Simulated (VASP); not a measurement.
# Sc3CoC4 in VASP: single point with PBEsol

Aim: the single point of Sc3CoC4 with PBEsol.

Program: VASP 6.6.1. These are calculated values, not measurements. Logs are shortened: lines on timing, memory, paths and dates and some standing lists are left out, and cuts for length are marked.

### Step 1. The cell of the first run

The typed cell holds 8 atoms: a = 6.473 Å, b = 6.471 Å, c = 6.472 Å, α = 149.79°, β = 141.51°, γ = 49.69°.

### Step 2. Single point, PBEsol

Contents of INCAR:

```
  ALGO = Normal
  EDIFF = 1E-6
  ENCUT = 520
  GGA = PS
  ISIF = 2
  ISMEAR = 0
  LASPH = True
  LCHARG = True
  LELF = True
  LREAL = False
  LVHAR = True
  LWAVE = False
  NBANDS = 39
  NELM = 100
  PREC = Accurate
  SIGMA = 0.1
```

Contents of KPOINTS:

```
k-points
0
Gamma
  6 6 8
```

Contents of POSCAR:

```
Sc3CoC4
1.0
   -1.7061721199      2.1704169055      5.8544819896
    1.6854771167     -2.0812140734      5.8909683186
    1.6874162340      2.0957287501     -5.8856911460
Sc Co C
3 1 4
Direct
    0.4937671380      0.0075936033      0.4957984939
    0.8050670061      0.8188277876     -0.0043375446
    0.1824696595      0.1963482194     -0.0040735078
   -0.0062392655      0.5075875091      0.4957772173
    0.4468177240      0.6303528823      0.8259575220
    0.7863805948      0.6307227750      0.1659362998
    0.5406738183      0.3848341879      0.1656059669
    0.2011216932      0.3844879595      0.8256746311
```

Potentials or basis: VASP PAW PBE potentials, release 64 (Sc_sv, Co, C).

Launch:

```
$ cat potpaw_PBE.64/Sc_sv/POTCAR potpaw_PBE.64/Co/POTCAR potpaw_PBE.64/C/POTCAR > POTCAR
$ mpirun -np 1 vasp_std > vasp.out
```

OUTCAR:

```text
EDIFF = 1E-6
   ENCUT = 520
   GGA = PS
   ISIF = 2
   ISMEAR = 0
   LASPH = True
   LREAL = False
   NELM = 100
   PREC = Accurate

 ion  position               nearest neighbor table
   1  0.494  0.008  0.496-   6 2.33   7 2.33   5 2.33   8 2.33   7 2.33   5 2.33   6 2.34   8 2.34
                             4 2.72   4 2.72   4 2.72   4 2.72   3 3.08   2 3.08   2 3.08   3 3.08
   2  0.805  0.819  0.996-   7 2.33   8 2.33   5 2.33   6 2.33   7 2.33   8 2.33   4 2.78   4 2.78
                             1 3.08   1 3.08   3 3.08   3 3.08   3 3.08   3 3.08
   3  0.182  0.196  0.996-   5 2.33   6 2.33   7 2.33   8 2.33   5 2.33   6 2.33   4 2.78   4 2.78
                             1 3.08   1 3.08   2 3.08   2 3.08   2 3.08   2 3.08
   4  0.994  0.508  0.496-   6 2.02   8 2.02   5 2.02   7 2.02   1 2.72   1 2.72   1 2.72   1 2.72
                             3 2.78   3 2.78   2 2.78   2 2.78
   5  0.447  0.630  0.826-   6 1.45   4 2.02   3 2.33   3 2.33   2 2.33   1 2.33   1 2.33
   6  0.786  0.631  0.166-   5 1.45   4 2.02   3 2.33   2 2.33   3 2.33   1 2.33   1 2.34
   7  0.541  0.385  0.166-   8 1.45   4 2.02   2 2.33   3 2.33   2 2.33   1 2.33   1 2.33
   8  0.201  0.384  0.826-   7 1.45   4 2.02   2 2.33   3 2.33   2 2.33   1 2.33   1 2.34

  LATTYP: Found a triclinic cell.
 ALAT       =     6.4711508143
 B/A-ratio  =     0.6592801127
 C/A-ratio  =     0.5212254831
 COS(alpha) =     0.0001045574
 COS(beta)  =     0.2604977462
 COS(gamma) =     0.3294069660

  Lattice vectors:

 A1 = (   1.6854771167,  -2.0812140734,   5.8909683186)
 A2 = (   0.0187558859,  -4.2661456556,   0.0312091564)
 A3 = (   3.3728933507,   0.0145146767,   0.0052771726)

Analysis of symmetry for initial positions (statically):
=====================================================================
 Subroutine PRICEL returns:
 Original cell was already a primitive cell.

 Routine SETGRP: Setting up the symmetry group for a
 triclinic supercell.

 Subroutine GETGRP returns: Found  1 space group operations
 (whereof  1 operations were pure point group operations)
 out of a pool of  2 trial point group operations.

The static configuration has the point symmetry C_1 .

Analysis of symmetry for dynamics (positions and initial velocities):
=====================================================================
 Subroutine PRICEL returns:
 Original cell was already a primitive cell.

 Routine SETGRP: Setting up the symmetry group for a
 triclinic supercell.

 Subroutine GETGRP returns: Found  1 space group operations
 (whereof  1 operations were pure point group operations)
 out of a pool of  2 trial point group operations.

The dynamic configuration has the point symmetry C_1 .

 Subroutine INISYM returns: Found  1 space group operations
 (whereof  1 operations are pure point group operations),
 and found     1 'primitive' translations

----------------------------------------------------------------------------------------

                                     Primitive cell

  volume of cell :      84.5107

  direct lattice vectors                    reciprocal lattice vectors
    -1.706172120  2.170416906  5.854481990    -0.001141731  0.235008373  0.083352527
     1.685477117 -2.081214073  5.890968319     0.296339053  0.001929392  0.085646834
     1.687416234  2.095728750 -5.885691146     0.295469077  0.235693351 -0.001269409

  length of vectors
     6.472765422  6.471150814  6.471538674     0.249354933  0.308473560  0.377961563

  position of ions in fractional coordinates (direct lattice)
     0.493767138  0.007593603  0.495798494
     0.805067006  0.818827788  0.995662455
     0.182469660  0.196348219  0.995926492
     0.993760735  0.507587509  0.495777217
     0.446817724  0.630352882  0.825957522
     0.786380595  0.630722775  0.165936300
     0.540673818  0.384834188  0.165605967
     0.201121693  0.384487959  0.825674631

  ion indices of the primitive-cell ions
   primitive index   ion index
                 1           1
                 2           2
                 3           3
                 4           4
                 5           5
                 6           6
                 7           7
                 8           8

----------------------------------------------------------------------------------------

 KPOINTS: k-points

Automatic generation of k-mesh.
 Grid dimensions read from file:
 generate k-points for:    6    6    8

 Generating k-lattice:

  Cartesian coordinates                     Fractional coordinates (reciprocal lattice)
    -0.000190288  0.039168062  0.013892088     0.166666667  0.000000000  0.000000000
     0.049389842  0.000321565  0.014274472    -0.000000000  0.166666667  0.000000000
     0.036933635  0.029461669 -0.000158676    -0.000000000  0.000000000  0.125000000

  Length of vectors
     0.041559155  0.051412260  0.047245195

  Shift w.r.t. Gamma in fractional coordinates (k-lattice)
     0.000000000  0.000000000  0.000000000

 Subroutine IBZKPT returns following result:
 ===========================================

 Found    148 irreducible k-points:

 Following reciprocal coordinates:
            Coordinates               Weight
  0.000000  0.000000  0.000000      1.000000
  0.166667  0.000000  0.000000      2.000000
  0.333333  0.000000 -0.000000      2.000000
  0.500000  0.000000 -0.000000      1.000000
  0.000000  0.166667  0.000000      2.000000
  0.166667  0.166667  0.000000      2.000000
[... 16 lines left out ...]
  0.333333  0.000000  0.125000      2.000000
  0.500000  0.000000  0.125000      2.000000
 [... further k-points ...]
   k-points           NKPTS =    148   k-points in BZ     NKDIM =    148   number of bands    NBANDS=     39
   number of dos      NEDOS =    301   number of ions     NIONS =      8
   total plane-waves  NPLWV = 110592
   dimension x,y,z NGX =    48 NGY =   48 NGZ =   48
   dimension x,y,z NGXF=    96 NGYF=   96 NGZF=   96
   ions per type =               3   1   4
   NGX,Y,Z   is equivalent  to a cutoff of  12.33, 12.33, 12.33 a.u.
   NGXF,Y,Z  is equivalent  to a cutoff of  24.66, 24.66, 24.66 a.u.
 SYSTEM =  unknown system
   PREC   = accura    normal or accurate (medium, high low for compatibility)
   ISTART =      0    job   : 0-new  1-cont  2-samecut
   ICHARG =      2    charge: 1-file 2-atom 10-const
   ISPIN  =      1    spin polarized calculation?
   LNONCOLLINEAR =      F non collinear calculations
   LSORBIT =      F    spin-orbit coupling
   LASPH  =      T    aspherical Exc in radial PAW
   ENCUT  =  520.0 eV  38.22 Ry    6.18 a.u.  12.04 12.03 12.03*2*pi/ulx,y,z
   NELM   =    100;   NELMIN=  2; NELMDL= -5     # of ELM steps
   EDIFF  = 0.1E-05   stopping-criterion for ELM
   LREAL  =      F    real-space projection
   EDIFFG = 0.1E-04   stopping-criterion for IOM
   NSW    =      0    number of steps for IOM
   IBRION =     -1    ionic relax: 0-MD 1-quasi-New 2-CG
   NFREE  =      0    steps in history (QN), initial steepest desc. (CG)
   ISIF   =      2    stress and relaxation
   ISYM   =      2    0-nonsym 1-usesym 2-fastsym
   POTIM  = 0.5000    time-step for ionic-motion
   TEBEG  =    0.0;   TEEND  =   0.0 temperature during run
   PSTRESS=    0.0 pullay stress
   NELECT =      58.0000    total number of electrons
   NUPDOWN=      -1.0000    fix difference up-down
   EMIN   =  10.00;   EMAX   =-10.00  energy-range for DOS
   EFERMI =   0.00;   METHOD = LEGACY
   ISMEAR =     0;   SIGMA  =   0.10  broadening in eV -4-tet -1-fermi 0-gaus
   EFERMI_NEDOS =   21; number of points for ismear=-14 and -15
   IALGO  =     38    algorithm
   IMIX   =      4    mixing-type and parameters
     AMIX     =   0.40;   BMIX     =  1.00
     AMIX_MAG =   1.60;   BMIX_MAG =  1.00
  volume/ion in A,a.u.               =      10.56        71.29
  Fermi-wavevector in a.u.,A,eV,Ry     =   1.444044  2.728847 28.371713  2.085262
  Thomas-Fermi vector in A             =   2.562383
   LORBIT       =      0    0 simple, 1 ext, 2 COOP (PROOUT), +10 PAW based schemes
   GGA     = PS    functional components
   LHFCALC =     F    Hartree Fock is set to
   AEXX    =    0.0000 exact exchange contribution
   IVDW    =     0    specifies the selected vdW correction
   LEPSILON=     F    determine dielectric tensor
   LRPA    =     F    only Hartree local field effects (RPA)
 non-spin polarized calculation
 Gauss-broadening in eV      SIGMA  =   0.10
  energy-cutoff  :      520.00
  volume of cell :       84.51
 maximum number of plane-waves:      2303
   NGX = 23   NGY = 23   NGZ = 23

 number of electron      58.0000001 magnetization

 Free energy of the ion-electron system (eV)
  ---------------------------------------------------
  ext. energy  EPLUGINS =         0.00000000
  ---------------------------------------------------
  free energy    TOTEN  =       -70.33431143 eV

  energy without entropy =      -70.31738302  energy(sigma->0) =      -70.32584723

 E-fermi :   7.1381     XC(G=0): -12.3946

 val. band max:        7.1253289925   @ k =   0.5000   0.5000  -0.0000
 cond. band min:       7.1395277235   @ k =  -0.3333   0.3333   0.5000
 fundamental gap:      0.0141987311
 Fermi energy:         7.1381418182

 k-point     1 :       0.0000    0.0000    0.0000
  band No.  band energies     occupation
      1     -41.1897      2.00000
      2     -41.0860      2.00000
      3     -41.0667      2.00000
      4     -20.2075      2.00000
      5     -20.1663      2.00000
      6     -19.9813      2.00000
[... 31 lines left out ...]
     38      11.6176      0.00000
     39      11.8135      0.00000

 k-point     2 :       0.1667    0.0000    0.0000
  band No.  band energies     occupation
      1     -41.1809      2.00000
      2     -41.0939      2.00000
      3     -41.0671      2.00000
      4     -20.2900      2.00000
      5     -20.0731      2.00000
      6     -20.0455      2.00000
[... 31 lines left out ...]
     38      11.4122      0.00000
     39      11.5595      0.00000

 k-point     3 :       0.3333    0.0000   -0.0000
  band No.  band energies     occupation
      1     -41.1584      2.00000
      2     -41.1102      2.00000
      3     -41.0723      2.00000
      4     -20.3163      2.00000
      5     -20.1401      2.00000
      6     -19.9665      2.00000
[... 31 lines left out ...]
     38      11.3738      0.00000
     39      11.6719      0.00000

 k-point     4 :       0.5000    0.0000   -0.0000
  band No.  band energies     occupation
      1     -41.1321      2.00000
      2     -41.1317      2.00000
      3     -41.0766      2.00000
      4     -20.3066      2.00000
      5     -20.1441      2.00000
      6     -20.0364      2.00000
[... 31 lines left out ...]
     38      11.3281      0.00000
     39      11.3372      0.00000
[... 754 lines left out ...]
     38      11.3533      0.00000
     39      11.5793      0.00000

 k-point    23 :       0.3333    0.0000    0.1250
  band No.  band energies     occupation
      1     -41.1355      2.00000
      2     -41.1238      2.00000
      3     -41.0733      2.00000
      4     -20.2988      2.00000
      5     -20.1512      2.00000
      6     -20.0063      2.00000
[... 31 lines left out ...]
     38      11.1719      0.00000
     39      11.5303      0.00000

 k-point    24 :       0.5000    0.0000    0.1250
  band No.  band energies     occupation
      1     -41.1473      2.00000
      2     -41.1145      2.00000
      3     -41.0710      2.00000
      4     -20.2862      2.00000
      5     -20.1346      2.00000
      6     -20.0111      2.00000
[... 31 lines left out ...]
     38      11.6373      0.00000
     39      11.7371      0.00000

 [... further k-points ...]

------------------------ aborting loop because EDIFF is reached ----------------------------------------

  FORCE on cell =-STRESS in cart. coord.  units (eV):
  Direction    XX          YY          ZZ          XY          YZ          ZX
  --------------------------------------------------------------------------------------
  -------------------------------------------------------------------------------------
  Total        2.5744869      2.5914202      2.6221715      0.0210796     -0.0235992      0.0138607
  in kB       48.8078599     49.1288862     49.7118770      0.3996333     -0.4474000      0.2627744
  external PRESSURE =      49.2162077 kB  Pullay stress =       0.0000000 kB

 VOLUME and BASIS-vectors are now :
 -----------------------------------------------------------------------------
  energy-cutoff  :      520.00
  volume of cell :       84.51
      direct lattice vectors                 reciprocal lattice vectors
    -1.706172120  2.170416906  5.854481990    -0.001141731  0.235008373  0.083352527
     1.685477117 -2.081214073  5.890968319     0.296339053  0.001929392  0.085646834
     1.687416234  2.095728750 -5.885691146     0.295469077  0.235693351 -0.001269409

 POSITION                                       TOTAL-FORCE (eV/Angst)
 -----------------------------------------------------------------------------------
      0.00697      2.09494      0.01737         0.000328     -0.000625     -0.000275
      1.68663      2.12981      3.67678         0.000481      0.000143      0.017306
      1.70016      2.07458     -3.63677         0.000149     -0.001225     -0.017873
     -0.00342      2.13949      5.89014         0.000620     -0.000139     -0.001626
      1.69383      1.38886      1.46794        -0.001242     -0.030716      0.005528
      0.00137      0.74186      7.34277         0.000777      0.027390      0.008196
      0.00559      0.71963      4.45771         0.000835      0.033353     -0.005432
      1.69815      1.36671     -1.41720        -0.001948     -0.028180     -0.005823
 -----------------------------------------------------------------------------------
    total drift:                               -0.000005      0.000010     -0.000027

  FREE ENERGIE OF THE ION-ELECTRON SYSTEM (eV)
  ---------------------------------------------------
  free  energy   TOTEN  =       -70.3343114332 eV

  energy  without entropy=      -70.3173830204  energy(sigma->0) =      -70.32584723
```

Wall time 16 min (1 thread of Intel Xeon Platinum 8488C (Sapphire Rapids), shared host); peak memory 0.63 GiB.

What came out:

```
Free energy            : -70.3343 eV
Pressure               : 4.9 GPa
Largest force          : 0.034 eV/Å
Band gap on the k mesh : zero (bands 29 and 30 overlap by 1.16 eV)
```

Forces in eV/Å, atoms in the order of the input:
```
Sc   0.000 -0.001  0.000
Sc   0.000  0.000  0.017
Sc   0.000 -0.001 -0.018
Co   0.001  0.000 -0.002
C   -0.001 -0.031  0.006
C    0.001  0.027  0.008
C    0.001  0.033 -0.005
C   -0.002 -0.028 -0.006
```

Levels at points of the mesh, in eV from the Fermi level:
| k point | band 25 | band 26 | band 27 | band 28 | band 29 | band 30 | band 31 | band 32 | band 33 | band 34 |
| --- | --- | --- | --- | --- | --- | --- | --- | --- | --- | --- |
| (0.00, 0.00, 0.00) | -1.76 | -1.23 | -1.13 | 0.20 | 0.57 | 0.68 | 0.69 | 1.05 | 1.32 | 1.80 |
| (0.50, 0.00, 0.00) | -2.08 | -1.22 | -1.13 | -0.97 | -0.60 | 1.03 | 1.54 | 1.89 | 2.15 | 2.30 |
| (0.00, 0.50, 0.00) | -1.76 | -1.70 | -1.12 | -1.12 | -0.81 | -0.59 | 1.04 | 2.01 | 2.26 | 3.24 |
| (0.50, 0.50, 0.00) | -1.92 | -1.68 | -1.02 | -0.70 | -0.36 | -0.01 | 1.24 | 1.76 | 2.54 | 3.38 |
| (0.00, 0.00, 0.50) | -1.92 | -1.68 | -1.02 | -0.70 | -0.36 | -0.01 | 1.24 | 1.76 | 2.54 | 3.38 |
| (0.50, 0.00, 0.50) | -1.76 | -1.70 | -1.12 | -1.11 | -0.81 | -0.59 | 1.04 | 2.01 | 2.26 | 3.24 |
| (0.00, 0.50, 0.50) | -2.08 | -1.21 | -1.13 | -0.97 | -0.60 | 1.03 | 1.54 | 1.89 | 2.15 | 2.30 |
| (0.50, 0.50, 0.50) | -1.22 | -0.99 | -0.98 | -0.95 | -0.30 | -0.15 | 1.26 | 2.44 | 2.47 | 2.59 |

Caveat: the cell stands under pressure; the PAW data sets were made with another functional, which shifts forces and pressure a little; the run has no spin polarisation. Spin polarisation is off, so any magnetic state and its effect on volume and gap are missing.
